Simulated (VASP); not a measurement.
# HgPd (P4/mmm) in VASP: single point with r2SCAN

Aim: the single point of HgPd with r2SCAN.

Everything below comes from runs of VASP 6.6.1. Logs are shortened: lines on timing, memory, paths and dates and some standing lists are left out, and cuts for length are marked.

### Step 1. The cell of the first run

Symmetry: P4/mmm, No. 123, tetragonal system. Conventional cell: a = 3.043 Å, b = 3.043 Å, c = 3.777 Å, α = 90.00°, β = 90.00°, γ = 90.00°. Within 3.8 Å of Hg (site symmetry 4/mmm) lie 8 Pd at 2.86 Å and 6 Hg at 3.04 to 3.78 Å. Within 3.8 Å of Pd (site symmetry 4/mmm) lie 8 Hg at 2.86 Å and 6 Pd at 3.04 to 3.78 Å.

### Step 2. Single point, r2SCAN

The input, POSCAR:

```
HgPd
1.0
    3.0425599279      0.0000000000      0.0000000000
    0.0000000000      3.0425599279      0.0000000000
    0.0000000000      0.0000000000      3.7768899182
Hg Pd
1 1
Direct
    0.0000000000      0.0000000000      0.0000000000
    0.5000000000      0.5000000000      0.5000000000
```

The input, INCAR.step1:

```
PREC = Accurate
ENCUT = 520
ISMEAR = 0
SIGMA = 0.1
LREAL = F
LASPH = T
NELM = 100
NBANDS = 18
GGA = PE
ALGO = Normal
EDIFF = 1E-4
LWAVE = T
LCHARG = F
```

The input, INCAR.step2:

```
PREC = Accurate
ENCUT = 520
EDIFF = 1E-6
ISMEAR = 0
SIGMA = 0.1
LREAL = F
LASPH = T
NELM = 100
ALGO = Normal
ISIF = 2
LWAVE = F
LCHARG = F
METAGGA = R2SCAN
LMIXTAU = T
NBANDS = 18
ISTART = 1
```

The input, KPOINTS:

```
Automatic mesh
0
Gamma
  14 14 12
```

Potentials or basis: VASP PAW PBE potentials, release 64 (Hg, Pd).

Started as:

```bash
> cat potpaw_PBE.64/Hg/POTCAR potpaw_PBE.64/Pd/POTCAR > POTCAR
> cp INCAR.step1 INCAR
> mpirun -np 1 vasp_std > vasp.out
> cp INCAR.step2 INCAR
> mpirun -np 1 vasp_std > vasp.out
```

OUTCAR:

```text
PREC = Accurate
   ENCUT = 520
   EDIFF = 1E-6
   ISMEAR = 0
   LREAL = F
   LASPH = T
   NELM = 100
   ISIF = 2
   METAGGA = R2SCAN
   ISTART = 1

 ion  position               nearest neighbor table
   1  0.000  0.000  0.000-   2 2.86   2 2.86   2 2.86   2 2.86   2 2.86   2 2.86   2 2.86   2 2.86

   2  0.500  0.500  0.500-   1 2.86   1 2.86   1 2.86   1 2.86   1 2.86   1 2.86   1 2.86   1 2.86

  LATTYP: Found a simple tetragonal cell.
 ALAT       =     3.0425599279
 C/A-ratio  =     1.2413526792

  Lattice vectors:

 A1 = (   3.0425599279,   0.0000000000,   0.0000000000)
 A2 = (   0.0000000000,   3.0425599279,   0.0000000000)
 A3 = (   0.0000000000,   0.0000000000,   3.7768899182)

Analysis of symmetry for initial positions (statically):
=====================================================================
 Subroutine PRICEL returns:
 Original cell was already a primitive cell.

 Routine SETGRP: Setting up the symmetry group for a
 simple tetragonal supercell.

 Subroutine GETGRP returns: Found 16 space group operations
 (whereof 16 operations were pure point group operations)
 out of a pool of 16 trial point group operations.

The static configuration has the point symmetry D_4h.

Analysis of symmetry for dynamics (positions and initial velocities):
=====================================================================
 Subroutine PRICEL returns:
 Original cell was already a primitive cell.

 Routine SETGRP: Setting up the symmetry group for a
 simple tetragonal supercell.

 Subroutine GETGRP returns: Found 16 space group operations
 (whereof 16 operations were pure point group operations)
 out of a pool of 16 trial point group operations.

The dynamic configuration has the point symmetry D_4h.

 Subroutine INISYM returns: Found 16 space group operations
 (whereof 16 operations are pure point group operations),
 and found     1 'primitive' translations

----------------------------------------------------------------------------------------

                                     Primitive cell

  volume of cell :      34.9633

  direct lattice vectors                    reciprocal lattice vectors
     3.042559928  0.000000000  0.000000000     0.328670601  0.000000000  0.000000000
     0.000000000  3.042559928  0.000000000     0.000000000  0.328670601  0.000000000
     0.000000000  0.000000000  3.776889918     0.000000000  0.000000000  0.264768109

  length of vectors
     3.042559928  3.042559928  3.776889918     0.328670601  0.328670601  0.264768109

  position of ions in fractional coordinates (direct lattice)
     0.000000000  0.000000000  0.000000000
     0.500000000  0.500000000  0.500000000

  ion indices of the primitive-cell ions
   primitive index   ion index
                 1           1
                 2           2

----------------------------------------------------------------------------------------

 KPOINTS: Automatic mesh

Automatic generation of k-mesh.
 Grid dimensions read from file:
 generate k-points for:   14   14   12

 Generating k-lattice:

  Cartesian coordinates                     Fractional coordinates (reciprocal lattice)
     0.023476471  0.000000000  0.000000000     0.071428571  0.000000000  0.000000000
     0.000000000  0.023476471  0.000000000     0.000000000  0.071428571  0.000000000
     0.000000000  0.000000000  0.022064009     0.000000000  0.000000000  0.083333333

  Length of vectors
     0.023476471  0.023476471  0.022064009

  Shift w.r.t. Gamma in fractional coordinates (k-lattice)
     0.000000000  0.000000000  0.000000000

 Subroutine IBZKPT returns following result:
 ===========================================

 Found    252 irreducible k-points:

 Following reciprocal coordinates:
            Coordinates               Weight
  0.000000  0.000000  0.000000      1.000000
  0.071429  0.000000  0.000000      4.000000
  0.142857  0.000000  0.000000      4.000000
  0.214286  0.000000  0.000000      4.000000
  0.285714  0.000000  0.000000      4.000000
  0.357143  0.000000  0.000000      4.000000
[... 16 lines left out ...]
  0.285714  0.214286  0.000000      8.000000
  0.357143  0.214286  0.000000      8.000000
 [... further k-points ...]
   k-points           NKPTS =    252   k-points in BZ     NKDIM =    252   number of bands    NBANDS=     18
   number of dos      NEDOS =    301   number of ions     NIONS =      2
   total plane-waves  NPLWV =  16128
   dimension x,y,z NGX =    24 NGY =   24 NGZ =   28
   dimension x,y,z NGXF=    48 NGYF=   48 NGZF=   56
   ions per type =               1   1
   NGX,Y,Z   is equivalent  to a cutoff of  13.11, 13.11, 12.32 a.u.
   NGXF,Y,Z  is equivalent  to a cutoff of  26.23, 26.23, 24.65 a.u.
 SYSTEM =  unknown system
   PREC   = accura    normal or accurate (medium, high low for compatibility)
   ISTART =      1    job   : 0-new  1-cont  2-samecut
   ICHARG =      0    charge: 1-file 2-atom 10-const
   ISPIN  =      1    spin polarized calculation?
   LNONCOLLINEAR =      F non collinear calculations
   LSORBIT =      F    spin-orbit coupling
   LASPH  =      T    aspherical Exc in radial PAW
   ENCUT  =  520.0 eV  38.22 Ry    6.18 a.u.   5.66  5.66  7.02*2*pi/ulx,y,z
   NELM   =    100;   NELMIN=  2; NELMDL=  0     # of ELM steps
   EDIFF  = 0.1E-05   stopping-criterion for ELM
   LREAL  =      F    real-space projection
   EDIFFG = 0.1E-04   stopping-criterion for IOM
   NSW    =      0    number of steps for IOM
   IBRION =     -1    ionic relax: 0-MD 1-quasi-New 2-CG
   NFREE  =      0    steps in history (QN), initial steepest desc. (CG)
   ISIF   =      2    stress and relaxation
   ISYM   =      2    0-nonsym 1-usesym 2-fastsym
   POTIM  = 0.5000    time-step for ionic-motion
   TEBEG  =    0.0;   TEEND  =   0.0 temperature during run
   PSTRESS=    0.0 pullay stress
   NELECT =      22.0000    total number of electrons
   NUPDOWN=      -1.0000    fix difference up-down
   EMIN   =  10.00;   EMAX   =-10.00  energy-range for DOS
   EFERMI =   0.00;   METHOD = LEGACY
   ISMEAR =     0;   SIGMA  =   0.10  broadening in eV -4-tet -1-fermi 0-gaus
   EFERMI_NEDOS =   21; number of points for ismear=-14 and -15
   IALGO  =     38    algorithm
   IMIX   =      4    mixing-type and parameters
     AMIX     =   0.40;   BMIX     =  1.00
     AMIX_MAG =   1.60;   BMIX_MAG =  1.00
  volume/ion in A,a.u.               =      17.48       117.97
  Fermi-wavevector in a.u.,A,eV,Ry     =   1.402851  2.651004 26.776139  1.967991
  Thomas-Fermi vector in A             =   2.525571
   LORBIT       =      0    0 simple, 1 ext, 2 COOP (PROOUT), +10 PAW based schemes
   METAGGA = R2SCAN    functional components
   LHFCALC =     F    Hartree Fock is set to
   AEXX    =    0.0000 exact exchange contribution
   IVDW    =     0    specifies the selected vdW correction
   LEPSILON=     F    determine dielectric tensor
   LRPA    =     F    only Hartree local field effects (RPA)
 non-spin polarized calculation
 Gauss-broadening in eV      SIGMA  =   0.10
  energy-cutoff  :      520.00
  volume of cell :       34.96
 maximum number of plane-waves:       958
 NGX is ok and might be reduce to    24
   NGX = 11   NGY = 11   NGZ = 15

 number of electron      22.0000001 magnetization

 Free energy of the ion-electron system (eV)
  ---------------------------------------------------
  ext. energy  EPLUGINS =         0.00000000
  ---------------------------------------------------
  free energy    TOTEN  =       -72.70276583 eV

  energy without entropy =      -72.70009416  energy(sigma->0) =      -72.70142999

 E-fermi :   6.5408     XC(G=0): -13.2022

 val. band max:        6.5317751310   @ k =   0.2857   0.2143   0.5000
 cond. band min:       6.5435076637   @ k =   0.0714   0.0714   0.2500
 fundamental gap:      0.0117325327
 Fermi energy:         6.5407581880

 k-point     1 :       0.0000    0.0000    0.0000
  band No.  band energies     occupation
      1      -3.2534      2.00000
      2      -2.3951      2.00000
      3      -2.0142      2.00000
      4      -0.8260      2.00000
      5      -0.8260      2.00000
      6      -0.3676      2.00000
[... 10 lines left out ...]
     17      22.7954      0.00000
     18      23.2219      0.00000

 k-point     2 :       0.0714    0.0000    0.0000
  band No.  band energies     occupation
      1      -3.1472      2.00000
      2      -2.3467      2.00000
      3      -1.9794      2.00000
      4      -0.8607      2.00000
      5      -0.8119      2.00000
      6      -0.3983      2.00000
[... 10 lines left out ...]
     17      22.8760      0.00000
     18      23.5774      0.00000

 k-point     3 :       0.1429    0.0000    0.0000
  band No.  band energies     occupation
      1      -2.8594      2.00000
      2      -2.1840      2.00000
      3      -1.8763      2.00000
      4      -0.9565      2.00000
      5      -0.7716      2.00000
      6      -0.4834      2.00000
[... 10 lines left out ...]
     17      23.0105      0.00000
     18      23.9384      0.00000

 k-point     4 :       0.2143    0.0000    0.0000
  band No.  band energies     occupation
      1      -2.5247      2.00000
      2      -1.8303      2.00000
      3      -1.6906      2.00000
      4      -1.0920      2.00000
      5      -0.7120      2.00000
      6      -0.6038      2.00000
[... 375 lines left out ...]
      4      -1.2305      2.00000
      5      -0.9643      2.00000
      6      -0.6122      2.00000
[... 10 lines left out ...]
     17      22.6337      0.00000
     18      23.3172      0.00000

 k-point    23 :       0.2857    0.2143    0.0000
  band No.  band energies     occupation
      1      -1.6219      2.00000
      2      -1.4999      2.00000
      3      -1.3621      2.00000
      4      -1.3063      2.00000
      5      -1.0466      2.00000
      6      -0.1651      2.00000
[... 10 lines left out ...]
     17      21.2365      0.00000
     18      21.9720      0.00000

 k-point    24 :       0.3571    0.2143    0.0000
  band No.  band energies     occupation
      1      -1.6420      2.00000
      2      -1.4974      2.00000
      3      -1.4379      2.00000
      4      -1.1787      2.00000
      5      -1.0991      2.00000
      6       0.6947      2.00000
[... 10 lines left out ...]
     17      20.0892      0.00000
     18      20.5018      0.00000

 [... further k-points ...]
[... 5 lines left out ...]
  --------------------------------------------------------------------------------------
  -------------------------------------------------------------------------------------
  Total        0.2797272      0.2797272      0.3239549      0.0000000      0.0000000      0.0000000
  in kB       12.8183649     12.8183649     14.8450809      0.0000000      0.0000000      0.0000000
  external PRESSURE =      13.4939369 kB  Pullay stress =       0.0000000 kB

 VOLUME and BASIS-vectors are now :
 -----------------------------------------------------------------------------
  energy-cutoff  :      520.00
  volume of cell :       34.96
      direct lattice vectors                 reciprocal lattice vectors
     3.042559928  0.000000000  0.000000000     0.328670601  0.000000000  0.000000000
     0.000000000  3.042559928  0.000000000     0.000000000  0.328670601  0.000000000
     0.000000000  0.000000000  3.776889918     0.000000000  0.000000000  0.264768109

 POSITION                                       TOTAL-FORCE (eV/Angst)
 -----------------------------------------------------------------------------------
      0.00000      0.00000      0.00000         0.000000      0.000000      0.000000
      1.52128      1.52128      1.88844         0.000000      0.000000      0.000000
 -----------------------------------------------------------------------------------
    total drift:                                0.000000      0.000000     -0.000000

  FREE ENERGIE OF THE ION-ELECTRON SYSTEM (eV)
  ---------------------------------------------------
  free  energy   TOTEN  =       -72.7027658308 eV

  energy  without entropy=      -72.7000941552  energy(sigma->0) =      -72.70142999
```

It took 2.7 min on 1 thread of Intel Xeon Platinum 8488C (Sapphire Rapids), shared host; peak memory 0.28 GiB.

What came out:

```yaml
Free_energy: -72.7028 eV
Pressure: 1.3 GPa
Band_gap_on_the_k_mesh: zero (bands 11 and 12 overlap by 4.00 eV)
```

Caveat: the PAW data sets were made with another functional, which shifts forces and pressure a little; spin-orbit coupling is left out, which moves the levels of the heavy elements.
